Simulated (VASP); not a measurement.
# LaIn (Pm-3m) in VASP: single point with PBEsol

Aim: the single point of LaIn with PBEsol.

Program: VASP 6.6.1. These are calculated values, not measurements. Logs are shortened: lines on timing, memory, paths and dates and some standing lists are left out, and cuts for length are marked.

## (1) The cell of the first run

Symmetry: Pm-3m, No. 221, cubic system. The conventional cell has a = 3.954 Å, b = 3.954 Å, c = 3.954 Å, α = 90.00°, β = 90.00°, γ = 90.00°. La (site symmetry m-3m) has 8 In at 3.42 Å and 6 La at 3.95 Å within 4.5 Å. Within 4.5 Å of In (site symmetry m-3m) lie 8 La at 3.42 Å and 6 In at 3.95 Å.

## (2) Single point, PBEsol

INCAR

```
  PREC = Accurate
  ENCUT = 520
  EDIFF = 1E-6
  ISMEAR = 1
  SIGMA = 0.15
  LREAL = F
  LASPH = T
  NELM = 60
  ALGO = Normal
  ISIF = 2
  LWAVE = F
  LCHARG = T
  GGA = PS
  LELF = T
  LVHAR = T
  NBANDS = 19
```

KPOINTS

```
Automatic mesh
0
Gamma
  8 8 8
```

POSCAR

```
LaIn
1.0
    3.9540770000      0.0000000000      0.0000000000
    0.0000000000      3.9540770000      0.0000000000
    0.0000000000      0.0000000000      3.9540770000
La In
1 1
Direct
    0.5000000000      0.5000000000      0.5000000000
    0.0000000000      0.0000000000      0.0000000000
```

Potentials or basis: VASP PAW PBE potentials, release 64 (La, In_d).

On the command line:

```
$ cat potpaw_PBE.64/La/POTCAR potpaw_PBE.64/In_d/POTCAR > POTCAR
$ mpirun -np 1 vasp_std > vasp.out
```

OUTCAR:

```text
PREC = Accurate
   ENCUT = 520
   EDIFF = 1E-6
   ISMEAR = 1
   LREAL = F
   LASPH = T
   NELM = 60
   ISIF = 2
   GGA = PS

 ion  position               nearest neighbor table
   1  0.500  0.500  0.500-   2 3.42   2 3.42   2 3.42   2 3.42   2 3.42   2 3.42   2 3.42   2 3.42

   2  0.000  0.000  0.000-   1 3.42   1 3.42   1 3.42   1 3.42   1 3.42   1 3.42   1 3.42   1 3.42

  LATTYP: Found a simple cubic cell.
 ALAT       =     3.9540770000

  Lattice vectors:

 A1 = (   3.9540770000,   0.0000000000,   0.0000000000)
 A2 = (   0.0000000000,   3.9540770000,   0.0000000000)
 A3 = (   0.0000000000,   0.0000000000,   3.9540770000)

Analysis of symmetry for initial positions (statically):
=====================================================================
 Subroutine PRICEL returns:
 Original cell was already a primitive cell.

 Routine SETGRP: Setting up the symmetry group for a
 simple cubic supercell.

 Subroutine GETGRP returns: Found 48 space group operations
 (whereof 48 operations were pure point group operations)
 out of a pool of 48 trial point group operations.

The static configuration has the point symmetry O_h .

Analysis of symmetry for dynamics (positions and initial velocities):
=====================================================================
 Subroutine PRICEL returns:
 Original cell was already a primitive cell.

 Routine SETGRP: Setting up the symmetry group for a
 simple cubic supercell.

 Subroutine GETGRP returns: Found 48 space group operations
 (whereof 48 operations were pure point group operations)
 out of a pool of 48 trial point group operations.

The dynamic configuration has the point symmetry O_h .

 Subroutine INISYM returns: Found 48 space group operations
 (whereof 48 operations are pure point group operations),
 and found     1 'primitive' translations

----------------------------------------------------------------------------------------

                                     Primitive cell

  volume of cell :      61.8209

  direct lattice vectors                    reciprocal lattice vectors
     3.954077000  0.000000000  0.000000000     0.252903522  0.000000000  0.000000000
     0.000000000  3.954077000  0.000000000     0.000000000  0.252903522  0.000000000
     0.000000000  0.000000000  3.954077000     0.000000000  0.000000000  0.252903522

  length of vectors
     3.954077000  3.954077000  3.954077000     0.252903522  0.252903522  0.252903522

  position of ions in fractional coordinates (direct lattice)
     0.500000000  0.500000000  0.500000000
     0.000000000  0.000000000  0.000000000

  ion indices of the primitive-cell ions
   primitive index   ion index
                 1           1
                 2           2

----------------------------------------------------------------------------------------

 KPOINTS: Automatic mesh

Automatic generation of k-mesh.
 Grid dimensions read from file:
 generate k-points for:    8    8    8

 Generating k-lattice:

  Cartesian coordinates                     Fractional coordinates (reciprocal lattice)
     0.031612940  0.000000000  0.000000000     0.125000000  0.000000000  0.000000000
     0.000000000  0.031612940  0.000000000     0.000000000  0.125000000  0.000000000
     0.000000000  0.000000000  0.031612940     0.000000000  0.000000000  0.125000000

  Length of vectors
     0.031612940  0.031612940  0.031612940

  Shift w.r.t. Gamma in fractional coordinates (k-lattice)
     0.000000000  0.000000000  0.000000000

 Subroutine IBZKPT returns following result:
 ===========================================

 Found     35 irreducible k-points:

 Following reciprocal coordinates:
            Coordinates               Weight
  0.000000  0.000000  0.000000      1.000000
  0.125000  0.000000  0.000000      6.000000
  0.250000  0.000000  0.000000      6.000000
  0.375000  0.000000  0.000000      6.000000
  0.500000  0.000000  0.000000      3.000000
  0.125000  0.125000  0.000000     12.000000
[... 16 lines left out ...]
  0.375000  0.375000  0.125000     24.000000
  0.500000  0.375000  0.125000     24.000000
 [... further k-points ...]
   k-points           NKPTS =     35   k-points in BZ     NKDIM =     35   number of bands    NBANDS=     19
   number of dos      NEDOS =    301   number of ions     NIONS =      2
   total plane-waves  NPLWV =  27000
   dimension x,y,z NGX =    30 NGY =   30 NGZ =   30
   dimension x,y,z NGXF=    60 NGYF=   60 NGZF=   60
   ions per type =               1   1
   NGX,Y,Z   is equivalent  to a cutoff of  12.61, 12.61, 12.61 a.u.
   NGXF,Y,Z  is equivalent  to a cutoff of  25.23, 25.23, 25.23 a.u.
 SYSTEM =  unknown system
   PREC   = accura    normal or accurate (medium, high low for compatibility)
   ISTART =      0    job   : 0-new  1-cont  2-samecut
   ICHARG =      2    charge: 1-file 2-atom 10-const
   ISPIN  =      1    spin polarized calculation?
   LNONCOLLINEAR =      F non collinear calculations
   LSORBIT =      F    spin-orbit coupling
   LASPH  =      T    aspherical Exc in radial PAW
   ENCUT  =  520.0 eV  38.22 Ry    6.18 a.u.   7.35  7.35  7.35*2*pi/ulx,y,z
   NELM   =     60;   NELMIN=  2; NELMDL= -5     # of ELM steps
   EDIFF  = 0.1E-05   stopping-criterion for ELM
   LREAL  =      F    real-space projection
   EDIFFG = 0.1E-04   stopping-criterion for IOM
   NSW    =      0    number of steps for IOM
   IBRION =     -1    ionic relax: 0-MD 1-quasi-New 2-CG
   NFREE  =      0    steps in history (QN), initial steepest desc. (CG)
   ISIF   =      2    stress and relaxation
   ISYM   =      2    0-nonsym 1-usesym 2-fastsym
   POTIM  = 0.5000    time-step for ionic-motion
   TEBEG  =    0.0;   TEEND  =   0.0 temperature during run
   PSTRESS=    0.0 pullay stress
   NELECT =      24.0000    total number of electrons
   NUPDOWN=      -1.0000    fix difference up-down
   EMIN   =  10.00;   EMAX   =-10.00  energy-range for DOS
   EFERMI =   0.00;   METHOD = LEGACY
   ISMEAR =     1;   SIGMA  =   0.15  broadening in eV -4-tet -1-fermi 0-gaus
   EFERMI_NEDOS =   21; number of points for ismear=-14 and -15
   IALGO  =     38    algorithm
   IMIX   =      4    mixing-type and parameters
     AMIX     =   0.40;   BMIX     =  1.00
     AMIX_MAG =   1.60;   BMIX_MAG =  1.00
  volume/ion in A,a.u.               =      30.91       208.59
  Fermi-wavevector in a.u.,A,eV,Ry     =   1.194263  2.256831 19.405514  1.426265
  Thomas-Fermi vector in A             =   2.330258
   LORBIT       =      0    0 simple, 1 ext, 2 COOP (PROOUT), +10 PAW based schemes
   GGA     = PS    functional components
   LHFCALC =     F    Hartree Fock is set to
   AEXX    =    0.0000 exact exchange contribution
   IVDW    =     0    specifies the selected vdW correction
   LEPSILON=     F    determine dielectric tensor
   LRPA    =     F    only Hartree local field effects (RPA)
 non-spin polarized calculation
 Methfessel and Paxton  Order N= 1 SIGMA  =   0.15
  energy-cutoff  :      520.00
  volume of cell :       61.82
 maximum number of plane-waves:      1743
 NGX is ok and might be reduce to    30
   NGX = 15   NGY = 15   NGZ = 15

 number of electron      24.0000016 magnetization

 Free energy of the ion-electron system (eV)
  ---------------------------------------------------
  ext. energy  EPLUGINS =         0.00000000
  ---------------------------------------------------
  free energy    TOTEN  =        -9.37456173 eV

  energy without entropy =       -9.37650854  energy(sigma->0) =       -9.37521067

 E-fermi :   7.6958     XC(G=0): -10.0843

 val. band max:        7.6786200826   @ k =   0.3750   0.0000   0.0000
 cond. band min:       7.7237669481   @ k =   0.3750   0.1250   0.0000
 fundamental gap:      0.0451468655
 Fermi energy:         7.6957919408

 k-point     1 :       0.0000    0.0000    0.0000
  band No.  band energies     occupation
      1     -25.1834      2.00000
      2      -8.6670      2.00000
      3      -8.6670      2.00000
      4      -8.6670      2.00000
      5      -6.3660      2.00000
      6      -6.3660      2.00000
[... 11 lines left out ...]
     18       9.5161     -0.00000
     19       9.7046     -0.00000

 k-point     2 :       0.1250    0.0000    0.0000
  band No.  band energies     occupation
      1     -25.1779      2.00000
      2      -8.7551      2.00000
      3      -8.6651      2.00000
      4      -8.6651      2.00000
      5      -6.3647      2.00000
      6      -6.3503      2.00000
[... 11 lines left out ...]
     18       9.5214     -0.00000
     19       9.6985     -0.00000

 k-point     3 :       0.2500    0.0000    0.0000
  band No.  band energies     occupation
      1     -25.1648      2.00000
      2      -8.9583      2.00000
      3      -8.6607      2.00000
      4      -8.6607      2.00000
      5      -6.3616      2.00000
      6      -6.3231      2.00000
[... 11 lines left out ...]
     18       9.5401     -0.00000
     19       9.6839     -0.00000

 k-point     4 :       0.3750    0.0000    0.0000
  band No.  band energies     occupation
      1     -25.1516      2.00000
      2      -9.1498      2.00000
      3      -8.6563      2.00000
      4      -8.6563      2.00000
      5      -6.3585      2.00000
      6      -6.3215      2.00000
[... 11 lines left out ...]
     18       9.5623     -0.00000
     19       9.6697     -0.00000

 k-point     5 :       0.5000    0.0000    0.0000
  band No.  band energies     occupation
      1     -25.1461      2.00000
      2      -9.2261      2.00000
      3      -8.6546      2.00000
      4      -8.6546      2.00000
      5      -6.3573      2.00000
      6      -6.3208      2.00000
[... 11 lines left out ...]
     18       9.5763     -0.00000
     19       9.6650     -0.00000
[... 334 lines left out ...]
      2      -9.0888      2.00000
      3      -8.8892      2.00000
      4      -8.6943      2.00000
      5      -6.3506      2.00000
      6      -6.3340      2.00000
[... 11 lines left out ...]
     18       9.6535     -0.00000
     19       9.7361     -0.00000

 k-point    22 :       0.5000    0.2500    0.1250
  band No.  band energies     occupation
      1     -25.1237      2.00000
      2      -9.1580      2.00000
      3      -8.8805      2.00000
      4      -8.6860      2.00000
      5      -6.3573      2.00000
      6      -6.3353      2.00000
[... 11 lines left out ...]
     18       9.6553     -0.00000
     19       9.7928     -0.00000

 k-point    23 :       0.3750    0.3750    0.1250
  band No.  band energies     occupation
      1     -25.1165      2.00000
      2      -9.0637      2.00000
      3      -9.0458      2.00000
      4      -8.6705      2.00000
      5      -6.3624      2.00000
      6      -6.3395      2.00000
[... 11 lines left out ...]
     18       9.7075     -0.00000
     19       9.7850     -0.00000

 k-point    24 :       0.5000    0.3750    0.1250
  band No.  band energies     occupation
      1     -25.1114      2.00000
      2      -9.1212      2.00000
      3      -9.0409      2.00000
      4      -8.6604      2.00000
      5      -6.3658      2.00000
      6      -6.3405      2.00000
[... 11 lines left out ...]
     18       9.7182     -0.00000
     19       9.7987     -0.00000

 [... further k-points ...]

------------------------ aborting loop because EDIFF is reached ----------------------------------------

  FORCE on cell =-STRESS in cart. coord.  units (eV):
  Direction    XX          YY          ZZ          XY          YZ          ZX
  --------------------------------------------------------------------------------------
  -------------------------------------------------------------------------------------
  Total       -0.8961940     -0.8961940     -0.8961940      0.0000000      0.0000000     -0.0000000
  in kB      -23.2261512    -23.2261512    -23.2261512      0.0000000      0.0000000     -0.0000000
  external PRESSURE =     -23.2261512 kB  Pullay stress =       0.0000000 kB

 VOLUME and BASIS-vectors are now :
 -----------------------------------------------------------------------------
  energy-cutoff  :      520.00
  volume of cell :       61.82
      direct lattice vectors                 reciprocal lattice vectors
     3.954077000  0.000000000  0.000000000     0.252903522  0.000000000  0.000000000
     0.000000000  3.954077000  0.000000000     0.000000000  0.252903522  0.000000000
     0.000000000  0.000000000  3.954077000     0.000000000  0.000000000  0.252903522

 POSITION                                       TOTAL-FORCE (eV/Angst)
 -----------------------------------------------------------------------------------
      1.97704      1.97704      1.97704         0.000000      0.000000      0.000000
      0.00000      0.00000      0.00000         0.000000      0.000000      0.000000
 -----------------------------------------------------------------------------------
    total drift:                                0.000000     -0.000000     -0.000000

  FREE ENERGIE OF THE ION-ELECTRON SYSTEM (eV)
  ---------------------------------------------------
  free  energy   TOTEN  =        -9.3745617300 eV

  energy  without entropy=       -9.3765085362  energy(sigma->0) =       -9.37521067
```

Run time: 82 s. Hardware: 1 thread of Intel Xeon 8259CL, shared host; peak memory 0.21 GiB.

What came out:

```
Free energy            : -9.3746 eV
Pressure               : -2.3 GPa
Band gap on the k mesh : zero (bands 12 and 13 overlap by 2.61 eV)
```

Levels at points of the mesh, in eV from the Fermi level:
```csv
k point,band 8,band 9,band 10,band 11,band 12,band 13,band 14,band 15,band 16,band 17
"(0.00, 0.00, 0.00)",-14.02,-14.02,-6.92,-0.41,-0.41,1.50,1.50,1.50,1.82,1.82
"(0.50, 0.00, 0.00)",-13.98,-13.96,-4.77,-3.06,0.07,0.59,0.59,1.56,1.74,1.88
"(0.50, 0.50, 0.00)",-14.02,-13.93,-5.12,-0.44,-0.44,0.04,1.55,1.77,1.77,2.12
"(0.50, 0.50, 0.50)",-13.93,-13.93,-3.08,-2.36,-2.36,-2.36,1.84,1.84,1.84,2.06
```

Caveat: the PAW data sets were made with another functional, which shifts forces and pressure a little; spin-orbit coupling is left out, which moves the levels of the heavy elements.
